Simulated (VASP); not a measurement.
**SrTiO3: accuracy against cost in the speed settings and smearing**

A convergence test on SrTiO3: the speed settings and smearing. The series runs use LDA. The speed settings tried: KPAR = 1, NCORE = 1; KPAR = 1, NCORE = 2; KPAR = 1, NCORE = 8; KPAR = 2, NCORE = 1; KPAR = 2, NCORE = 4; KPAR = 8, NCORE = 1; LREAL = Auto; NSIM = 1; NSIM = 8; ALGO = Fast; ISYM = 0; PREC = Normal; LPLANE = .FALSE.. The smearing tried: ISMEAR = 0, SIGMA = 0.01; ISMEAR = 0, SIGMA = 0.05; ISMEAR = 0, SIGMA = 0.1; ISMEAR = 0, SIGMA = 0.2; ISMEAR = 0, SIGMA = 0.5; ISMEAR = 2, SIGMA = 0.01; ISMEAR = 2, SIGMA = 0.05; ISMEAR = 2, SIGMA = 0.1; ISMEAR = 2, SIGMA = 0.2; ISMEAR = 2, SIGMA = 0.5; ISMEAR = -5. The start is a cell from a database of measured crystal structures.

Main program and level: VASP 6.6.1; LDA; plane waves and PAW (Sr_sv, Ti_sv, O).

Most raw output is cut from this account.

## Step 1: The starting structure

Symmetry: I4/mcm, No. 140, tetragonal system. The conventional cell has a = 5.511 Å, b = 5.511 Å, c = 7.796 Å, α = 90.00°, β = 90.00°, γ = 90.00°. Nearest to Sr lie 12 O at 2.73 to 2.78 Å. Ti has 6 O at 1.95 Å nearest. O has 2 Ti at 1.95 Å and 4 Sr at 2.76 Å nearest. Nearest to O lie 2 Ti at 1.95 Å and 4 Sr at 2.73 to 2.78 Å. Farther neighbours and most contacts between anions are not listed.

## Step 2: Speed settings: KPAR = 1, NCORE = 1

KPAR splits the ranks over k-points and NCORE shares a band among ranks; these and NSIM or LPLANE change the time, not the physics, while LREAL, PREC, ALGO and ISYM can move both. LDA, the lowest rung, knows the local density alone.

Contents of INCAR:

```
SYSTEM = SrTiO3
PREC = Accurate
ENCUT = 520
EDIFF = 1E-06
NELM = 100
ISMEAR = -1
SIGMA = 0.05
LREAL = .FALSE.
ALGO = Normal
GGA = CA
NBANDS = 50
LASPH = .TRUE.
LORBIT = 11
LWAVE = .FALSE.
LCHARG = .FALSE.
KPAR = 1
NCORE = 1
ISIF = 2
```

Contents of POSCAR:

```
SrTiO3
1.0
   -2.7555000000      2.7555000000      3.8980000000
    2.7555000000     -2.7555000000      3.8980000000
    2.7555000000      2.7555000000     -3.8980000000
Sr Ti O
2 2 6
Direct
    0.7500000000      0.2500000000      0.5000000000
    0.2500000000      0.7500000000      0.5000000000
    0.0000000000      0.0000000000      0.0000000000
    0.5000000000      0.5000000000      0.0000000000
    0.2500000000      0.2500000000      0.0000000000
    0.7500000000      0.7500000000      0.0000000000
    0.7451000000      0.2451000000      0.9902000000
    0.2451000000      0.2549000000      0.5000000000
    0.2549000000      0.7549000000      0.0098000000
    0.7549000000      0.7451000000      0.5000000000
```

Contents of KPOINTS:

```
Automatic mesh
0
Gamma
5 5 5
0 0 0
```

The projector-augmented-wave data sets are Sr_sv, Ti_sv and O (PBE family, release 64).

Started as:

```bash
$ mpirun -np 8 vasp_std
```

Wall time 15 s (8 MPI ranks of Intel Xeon 6975P-C (Granite Rapids), shared host); peak memory 1.2 GiB; 1.9 min of CPU time.

The gap is read on the k-mesh alone, so it is an upper bound where the band edges lie off the mesh. The PAW data sets were made with PBE, though LDA sets exist; this is a small mismatch.

This step gave:

```yaml
scf_cycles: 17
electrons: 80
bands: 56
irreducible_k_points: 18
symmetry_operations: 16
free_energy_toten: -88.6034 eV
fermi_energy: 4.726 eV
pressure: -5.228 GPa
metallic: no
valence_top_at_k: 0, 0, 0
conduction_bottom_at_k: 0, 0, 0
least_direct_gap_at_k: 0, 0, 0
gap_on_the_k_mesh: 1.760 eV
least_direct_gap_on_the_k_mesh: 1.760 eV
```

The series starts at -8.8603 eV an atom and -5.23 GPa, after 17 cycles in 15 s.

## Step 3: Speed settings: KPAR = 1, NCORE = 2

Edit INCAR of step 2 so:

```diff
@@ -16,3 +16,3 @@
 KPAR = 1
-NCORE = 1
+NCORE = 2
 ISIF = 2
```

POSCAR is that of step 2.

KPOINTS is that of step 2.

Started as:

```bash
$ mpirun -np 8 vasp_std
```

Run time: 13 s. Hardware: 8 MPI ranks; peak memory 1.1 GiB; 100 s of CPU time.

Against the first of the series the energy stays within 0.01 meV an atom and the pressure within 0.01 GPa, after 17 cycles in 13 s.

## Step 4: Speed settings: KPAR = 1, NCORE = 8

Edit INCAR of step 3 so:

```diff
@@ -16,3 +16,3 @@
 KPAR = 1
-NCORE = 2
+NCORE = 8
 ISIF = 2
```

POSCAR is that of step 3.

KPOINTS is that of step 3.

Started as:

```bash
$ mpirun -np 8 vasp_std
```

Run time: 14 s. Hardware: 8 MPI ranks; peak memory 0.96 GiB; 1.8 min of CPU time.

Against the first of the series the energy stays within 0.01 meV an atom; the pressure moves by -0.02 GPa, after 17 cycles in 14 s.

## Step 5: Speed settings: KPAR = 2, NCORE = 1

Edit INCAR of step 4 so:

```diff
@@ -15,4 +15,4 @@
 LCHARG = .FALSE.
-KPAR = 1
-NCORE = 8
+KPAR = 2
+NCORE = 1
 ISIF = 2
```

POSCAR is that of step 4.

KPOINTS is that of step 4.

Started as:

```bash
$ mpirun -np 8 vasp_std
```

Wall time 14 s (8 MPI ranks); peak memory 1.4 GiB; 1.8 min of CPU time.

Against the first of the series the energy stays within 0.01 meV an atom and the pressure within 0.01 GPa, after 17 cycles in 14 s.

## Step 6: Speed settings: KPAR = 2, NCORE = 4

Edit INCAR of step 5 so:

```diff
@@ -16,3 +16,3 @@
 KPAR = 2
-NCORE = 1
+NCORE = 4
 ISIF = 2
```

POSCAR is that of step 5.

KPOINTS is that of step 5.

Started as:

```bash
$ mpirun -np 8 vasp_std
```

Elapsed: 12 s, on 8 MPI ranks; peak memory 1.3 GiB.

Against the first of the series the energy stays within 0.01 meV an atom; the pressure moves by -0.02 GPa, after 17 cycles in 12 s.

## Step 7: Speed settings: KPAR = 8, NCORE = 1

Edit INCAR of step 6 so:

```diff
@@ -15,4 +15,4 @@
 LCHARG = .FALSE.
-KPAR = 2
-NCORE = 4
+KPAR = 8
+NCORE = 1
 ISIF = 2
```

POSCAR is that of step 6.

KPOINTS is that of step 6.

Started as:

```bash
$ mpirun -np 8 vasp_std
```

The job ended after 19 s (8 MPI ranks; peak memory 2.3 GiB).

Against the first of the series the energy stays within 0.01 meV an atom; the pressure moves by -0.02 GPa, after 17 cycles in 19 s.

## Step 8: Speed settings: LREAL = Auto

Edit INCAR of step 7 so:

```diff
@@ -7,3 +7,3 @@
 SIGMA = 0.05
-LREAL = .FALSE.
+LREAL = Auto
 ALGO = Normal
@@ -16,3 +16,2 @@
 KPAR = 8
-NCORE = 1
 ISIF = 2
```

POSCAR is that of step 7.

KPOINTS is that of step 7.

Started as:

```bash
$ mpirun -np 8 vasp_std
```

The job ended after 26 s (8 MPI ranks; peak memory 2.1 GiB; 3.3 min of CPU time).

Against the first of the series the energy moves by -0.49 meV an atom and the pressure by -0.05 GPa, after 17 cycles in 26 s.

## Step 9: Speed settings: NSIM = 1

Edit INCAR of step 8 so:

```diff
@@ -7,3 +7,3 @@
 SIGMA = 0.05
-LREAL = Auto
+LREAL = .FALSE.
 ALGO = Normal
@@ -17 +17,2 @@
 ISIF = 2
+NSIM = 1
```

POSCAR is that of step 8.

KPOINTS is that of step 8.

Started as:

```bash
$ mpirun -np 8 vasp_std
```

The job ended after 15 s (8 MPI ranks; peak memory 2.2 GiB).

Against the first of the series the energy stays within 0.01 meV an atom and the pressure within 0.01 GPa, after 17 cycles in 15 s.

## Step 10: Speed settings: NSIM = 8

Edit INCAR of step 9 so:

```diff
@@ -17,2 +17,2 @@
 ISIF = 2
-NSIM = 1
+NSIM = 8
```

POSCAR is that of step 9.

KPOINTS is that of step 9.

Started as:

```bash
$ mpirun -np 8 vasp_std
```

The job ended after 17 s (8 MPI ranks; peak memory 2.5 GiB; 2.1 min of CPU time).

Against the first of the series the energy stays within 0.01 meV an atom; the pressure moves by -0.05 GPa, after 16 cycles in 17 s.

## Step 11: Speed settings: ALGO = Fast

Edit INCAR of step 10 so:

```diff
@@ -8,3 +8,3 @@
 LREAL = .FALSE.
-ALGO = Normal
+ALGO = Fast
 GGA = CA
@@ -17,2 +17 @@
 ISIF = 2
-NSIM = 8
```

POSCAR is that of step 10.

KPOINTS is that of step 10.

Started as:

```bash
$ mpirun -np 8 vasp_std
```

It took 96 s on 8 MPI ranks; peak memory 2.4 GiB.

EDIFF was not reached within NELM cycles, so the run counts as unconverged.

At the end rms(c) stands at 4e-03, with no steady fall over the second half of the cycles shown.

## Step 12: Speed settings: ISYM = 0

Edit INCAR of step 11 so:

```diff
@@ -8,3 +8,3 @@
 LREAL = .FALSE.
-ALGO = Fast
+ALGO = Normal
 GGA = CA
@@ -17 +17,2 @@
 ISIF = 2
+ISYM = 0
```

POSCAR is that of step 11.

KPOINTS is that of step 11.

Started as:

```bash
$ mpirun -np 8 vasp_std
```

It took 48 s on 8 MPI ranks; peak memory 3.6 GiB.

Against the first of the series the energy stays within 0.01 meV an atom; the pressure moves by -0.01 GPa, after 17 cycles in 48 s.

## Step 13: Speed settings: PREC = Normal

Edit INCAR of step 12 so:

```diff
@@ -1,3 +1,3 @@
 SYSTEM = SrTiO3
-PREC = Accurate
+PREC = Normal
 ENCUT = 520
@@ -17,2 +17 @@
 ISIF = 2
-ISYM = 0
```

POSCAR is that of step 12.

KPOINTS is that of step 12.

Started as:

```bash
$ mpirun -np 8 vasp_std
```

Elapsed: 9.8 s, on 8 MPI ranks; peak memory 1.8 GiB; 74 s of CPU time.

Against the first of the series the energy stays within 0.01 meV an atom; the pressure moves by -0.02 GPa, after 17 cycles in 9.8 s.

## Step 14: Speed settings: LPLANE off

Edit INCAR of step 13 so:

```diff
@@ -1,3 +1,3 @@
 SYSTEM = SrTiO3
-PREC = Normal
+PREC = Accurate
 ENCUT = 520
@@ -17 +17,2 @@
 ISIF = 2
+LPLANE = .FALSE.
```

POSCAR is that of step 13.

KPOINTS is that of step 13.

Started as:

```bash
$ mpirun -np 8 vasp_std
```

Wall time 16 s (8 MPI ranks); peak memory 2.3 GiB; 2 min of CPU time.

Against the first of the series the energy stays within 0.01 meV an atom; the pressure moves by -0.02 GPa, after 17 cycles in 16 s.

## Step 15: The speed settings series as a table

This step: convergence of LDA results with the speed; plane waves and PAW (VASP 6.6.1).

Derived from the runs above.

Differences are taken from the run with PREC = Normal. Results of the series, by row:

| setting | status | energy less the reference (meV/atom) | pressure (GPa) | largest force difference (meV/Å) | gap (eV) | SCF cycles | wall time (s) |
| --- | --- | --- | --- | --- | --- | --- | --- |
| KPAR = 1, NCORE = 1 | converged | -0.002967 | -5.228 | 0.844 | 1.76 | 17 | 15 |
| KPAR = 1, NCORE = 2 | converged | -0.002968 | -5.228 | 0.846 | 1.76 | 17 | 13 |
| KPAR = 1, NCORE = 8 | converged | -0.002977 | -5.246 | 0.858 | 1.76 | 17 | 13.6 |
| KPAR = 2, NCORE = 1 | converged | -0.002968 | -5.228 | 0.846 | 1.76 | 17 | 14.2 |
| KPAR = 2, NCORE = 4 | converged | -0.002977 | -5.246 | 0.858 | 1.76 | 17 | 11.6 |
| KPAR = 8, NCORE = 1 | converged | -0.002977 | -5.246 | 0.858 | 1.76 | 17 | 19.2 |
| LREAL = Auto | converged | -0.4944 | -5.281 | 3.463 | 1.761 | 17 | 26 |
| NSIM = 1 | converged | -0.002969 | -5.225 | 0.85 | 1.76 | 17 | 15.2 |
| NSIM = 8 | converged | -0.003027 | -5.276 | 0.864 | 1.76 | 16 | 16.6 |
| ALGO = Fast | not_converged | - | - | - | - | - | 96 |
| ISYM = 0 | converged | -0.002967 | -5.239 | 0.924 | 1.76 | 17 | 48 |
| PREC = Normal | converged | 0 | -5.246 | 0 | 1.76 | 17 | 9.8 |
| LPLANE = .FALSE. | converged | -0.002977 | -5.246 | 0.858 | 1.76 | 17 | 16 |

## Step 16: Smearing: ISMEAR = 0, SIGMA = 0.01

This step: LDA; plane waves and PAW (Sr_sv, Ti_sv, O) (VASP 6.6.1).

With a gap, smearing should do nothing until its tail reaches across the gap.

Edit INCAR of step 14 so:

```diff
@@ -5,4 +5,4 @@
 NELM = 100
-ISMEAR = -1
-SIGMA = 0.05
+ISMEAR = 0
+SIGMA = 0.01
 LREAL = .FALSE.
@@ -17,2 +17 @@
 ISIF = 2
-LPLANE = .FALSE.
```

POSCAR is that of step 14.

KPOINTS is that of step 14.

Started as:

```bash
$ mpirun -np 8 vasp_std
```

Elapsed: 15 s, on 8 MPI ranks; peak memory 2.3 GiB.

This step gave:

```yaml
fermi_energy: 4.031 eV
```

The series starts at -8.8603 eV an atom and -5.25 GPa, after 17 cycles in 15 s. The entropy term T·S comes to 0.00 meV an atom in size.

## Step 17: Smearing: ISMEAR = 0, SIGMA = 0.05

Edit INCAR of step 16 so:

```diff
@@ -6,3 +6,3 @@
 ISMEAR = 0
-SIGMA = 0.01
+SIGMA = 0.05
 LREAL = .FALSE.
```

POSCAR is that of step 16.

KPOINTS is that of step 16.

Started as:

```bash
$ mpirun -np 8 vasp_std
```

The job ended after 16 s (8 MPI ranks; peak memory 2.3 GiB).

Against the run before the energy at zero width stays within 0.01 meV an atom and the pressure within 0.01 GPa, after 17 cycles in 16 s. The entropy term T·S comes to 0.00 meV an atom in size.

## Step 18: Smearing: ISMEAR = 0, SIGMA = 0.1

Edit INCAR of step 17 so:

```diff
@@ -6,3 +6,3 @@
 ISMEAR = 0
-SIGMA = 0.05
+SIGMA = 0.1
 LREAL = .FALSE.
```

POSCAR is that of step 17.

KPOINTS is that of step 17.

Started as:

```bash
$ mpirun -np 8 vasp_std
```

It took 15 s on 8 MPI ranks; peak memory 2.3 GiB.

Against the run before the energy at zero width stays within 0.01 meV an atom and the pressure within 0.01 GPa, after 17 cycles in 15 s. The entropy term T·S comes to 0.00 meV an atom in size.

## Step 19: Smearing: ISMEAR = 0, SIGMA = 0.2

Edit INCAR of step 18 so:

```diff
@@ -6,3 +6,3 @@
 ISMEAR = 0
-SIGMA = 0.1
+SIGMA = 0.2
 LREAL = .FALSE.
```

POSCAR is that of step 18.

KPOINTS is that of step 18.

Started as:

```bash
$ mpirun -np 8 vasp_std
```

The job ended after 15 s (8 MPI ranks; peak memory 2.3 GiB).

Against the run before the energy at zero width stays within 0.01 meV an atom and the pressure within 0.01 GPa, after 17 cycles in 15 s. The entropy term T·S comes to 0.00 meV an atom in size.

## Step 20: Smearing: ISMEAR = 0, SIGMA = 0.5

Edit INCAR of step 19 so:

```diff
@@ -6,3 +6,3 @@
 ISMEAR = 0
-SIGMA = 0.2
+SIGMA = 0.5
 LREAL = .FALSE.
```

POSCAR is that of step 19.

KPOINTS is that of step 19.

Started as:

```bash
$ mpirun -np 8 vasp_std
```

It took 16 s on 8 MPI ranks; peak memory 2.3 GiB; 2 min of CPU time.

Against the run before the energy at zero width moves by +0.12 meV an atom and the pressure by +0.01 GPa, after 17 cycles in 16 s. The entropy term T·S comes to 0.30 meV an atom in size.

## Step 21: Smearing: ISMEAR = 2, SIGMA = 0.01

Edit INCAR of step 20 so:

```diff
@@ -5,4 +5,4 @@
 NELM = 100
-ISMEAR = 0
-SIGMA = 0.5
+ISMEAR = 2
+SIGMA = 0.01
 LREAL = .FALSE.
```

POSCAR is that of step 20.

KPOINTS is that of step 20.

Started as:

```bash
$ mpirun -np 8 vasp_std
```

The job ended after 16 s (8 MPI ranks; peak memory 2.3 GiB).

Methfessel-Paxton smearing is not meant for a cell with a gap.

Against the first of the series the energy at zero width stays within 0.01 meV an atom and the pressure within 0.01 GPa, after 17 cycles in 16 s. The entropy term T·S comes to 0.00 meV an atom in size.

## Step 22: Smearing: ISMEAR = 2, SIGMA = 0.05

Edit INCAR of step 21 so:

```diff
@@ -6,3 +6,3 @@
 ISMEAR = 2
-SIGMA = 0.01
+SIGMA = 0.05
 LREAL = .FALSE.
```

POSCAR is that of step 21.

KPOINTS is that of step 21.

Started as:

```bash
$ mpirun -np 8 vasp_std
```

Wall time 16 s (8 MPI ranks); peak memory 2.4 GiB.

Against the run before the energy at zero width stays within 0.01 meV an atom and the pressure within 0.01 GPa, after 17 cycles in 16 s. The entropy term T·S comes to 0.02 meV an atom in size.

## Step 23: Smearing: ISMEAR = 2, SIGMA = 0.1

Edit INCAR of step 22 so:

```diff
@@ -6,3 +6,3 @@
 ISMEAR = 2
-SIGMA = 0.05
+SIGMA = 0.1
 LREAL = .FALSE.
```

POSCAR is that of step 22.

KPOINTS is that of step 22.

Started as:

```bash
$ mpirun -np 8 vasp_std
```

It took 16 s on 8 MPI ranks; peak memory 2.3 GiB.

Against the run before the energy at zero width stays within 0.01 meV an atom; the pressure moves by +0.01 GPa, after 17 cycles in 16 s. The entropy term T·S comes to 0.00 meV an atom in size.

## Step 24: Smearing: ISMEAR = 2, SIGMA = 0.2

Edit INCAR of step 23 so:

```diff
@@ -6,3 +6,3 @@
 ISMEAR = 2
-SIGMA = 0.1
+SIGMA = 0.2
 LREAL = .FALSE.
```

POSCAR is that of step 23.

KPOINTS is that of step 23.

Started as:

```bash
$ mpirun -np 8 vasp_std
```

It took 16 s on 8 MPI ranks; peak memory 2.3 GiB.

Against the run before the energy at zero width moves by +0.02 meV an atom and the pressure by -0.02 GPa, after 17 cycles in 16 s. The entropy term T·S comes to 0.23 meV an atom in size.

## Step 25: Smearing: ISMEAR = 2, SIGMA = 0.5

Edit INCAR of step 24 so:

```diff
@@ -6,3 +6,3 @@
 ISMEAR = 2
-SIGMA = 0.2
+SIGMA = 0.5
 LREAL = .FALSE.
```

POSCAR is that of step 24.

KPOINTS is that of step 24.

Started as:

```bash
$ mpirun -np 8 vasp_std
```

Wall time 17 s (8 MPI ranks); peak memory 2.3 GiB.

Against the run before the energy at zero width moves by +0.57 meV an atom and the pressure by -0.02 GPa, after 17 cycles in 17 s. The entropy term T·S comes to 2.26 meV an atom in size.

## Step 26: Smearing: ISMEAR = -5

Edit INCAR of step 25 so:

```diff
@@ -5,4 +5,4 @@
 NELM = 100
-ISMEAR = 2
-SIGMA = 0.5
+ISMEAR = -5
+SIGMA = 0.05
 LREAL = .FALSE.
```

POSCAR is that of step 25.

KPOINTS is that of step 25.

Started as:

```bash
$ mpirun -np 8 vasp_std
```

Run time: 17 s. Hardware: 8 MPI ranks; peak memory 2.4 GiB; 2.2 min of CPU time.

Against the first of the series the energy at zero width stays within 0.01 meV an atom and the pressure within 0.01 GPa, after 17 cycles in 17 s.

## Step 27: The smearing series as a table

This step: convergence of LDA results with the smearing; plane waves and PAW (VASP 6.6.1).

This step runs nothing: it gathers the runs above.

Differences are taken from the run with ISMEAR = 0, SIGMA = 0.01. Results of the series, by row:

| setting | status | energy less the reference (meV/atom) | pressure (GPa) | largest force difference (meV/Å) | gap (eV) | SCF cycles | wall time (s) |
| --- | --- | --- | --- | --- | --- | --- | --- |
| ISMEAR = 0, SIGMA = 0.01 | converged | 0 | -5.246 | 0 | 1.76 | 17 | 15.4 |
| ISMEAR = 0, SIGMA = 0.05 | converged | 0 | -5.246 | 0 | 1.76 | 17 | 15.6 |
| ISMEAR = 0, SIGMA = 0.1 | converged | 0 | -5.246 | 0 | 1.76 | 17 | 15.4 |
| ISMEAR = 0, SIGMA = 0.2 | converged | 0 | -5.246 | 0 | 1.76 | 17 | 15.4 |
| ISMEAR = 0, SIGMA = 0.5 | converged | 0.119 | -5.24 | 0.053 | 1.762 | 17 | 15.6 |
| ISMEAR = 2, SIGMA = 0.01 | converged | 0 | -5.246 | 0 | 1.76 | 17 | 16 |
| ISMEAR = 2, SIGMA = 0.05 | converged | 0.003637 | -5.242 | 0.033 | 1.761 | 17 | 15.6 |
| ISMEAR = 2, SIGMA = 0.1 | converged | -2.50e-5 | -5.228 | 0.014 | 1.76 | 17 | 16.4 |
| ISMEAR = 2, SIGMA = 0.2 | converged | 0.02138 | -5.25 | 0.247 | 1.761 | 17 | 15.8 |
| ISMEAR = 2, SIGMA = 0.5 | converged | 0.5872 | -5.266 | 1.231 | 1.761 | 17 | 16.8 |
| ISMEAR = -5 | converged | 0 | -5.246 | 0 | 1.76 | 17 | 17 |

## Step 28: Outcome

```yaml
fastest_of_the_speed_settings: PREC = Normal (9.8 s)
slowest_of_the_speed_settings: ISYM = 0 (48 s)
spread_of_the_pressure_over_the_speed_settings: 0.0561 GPa
spread_of_the_energy_over_the_speed_settings: 0.494 meV/atom
spread_of_the_pressure_over_the_smearing: 0.0380 GPa
spread_of_the_energy_over_the_smearing: 0.587 meV/atom
```

In words: Among the speed settings, LREAL = Auto moves the energy most against PREC = Normal (-0.5 meV an atom, 3.5 meV/Å in forces), and LREAL = Auto the pressure (-0.03 GPa). No setting beats the 9.8 s of PREC = Normal by a fifth or more; the slowest converged run is ISYM = 0, at 48 s. On a shared host such times are rough. The usual rule keeps the entropy term T·S under 1 meV an atom, which holds up to a width of 0.5 eV for Gaussian and 0.2 eV for second-order Methfessel-Paxton. Farthest in energy from the narrowest smearing lies ISMEAR = 2, SIGMA = 0.5 (+0.6 meV an atom, -0.02 GPa, 1.2 meV/Å in forces). Methfessel-Paxton smearing is made for metals and can give negative occupations at band edges. ALGO = Fast did not converge.

[Lines on the potential files, build, host, timing and source positions are cut from VASP's logs without a mark.]

[Logs are printed without paths, hosts, clocks, repeated set-up lines and the standing remarks that a program may print on its own settings, such as how far it seeks lower states.]

[Hosts, paths, dates, database ids (printed as entryN), source tags and the programs' standing remarks are cut or masked in the printed files.]

[A measured line is paired with the nearest computed mode of its activity, which favours agreement.]

[In band tables of VASP the shares of atoms and orbitals are scaled to a sum of 1 inside the atoms' spheres.]
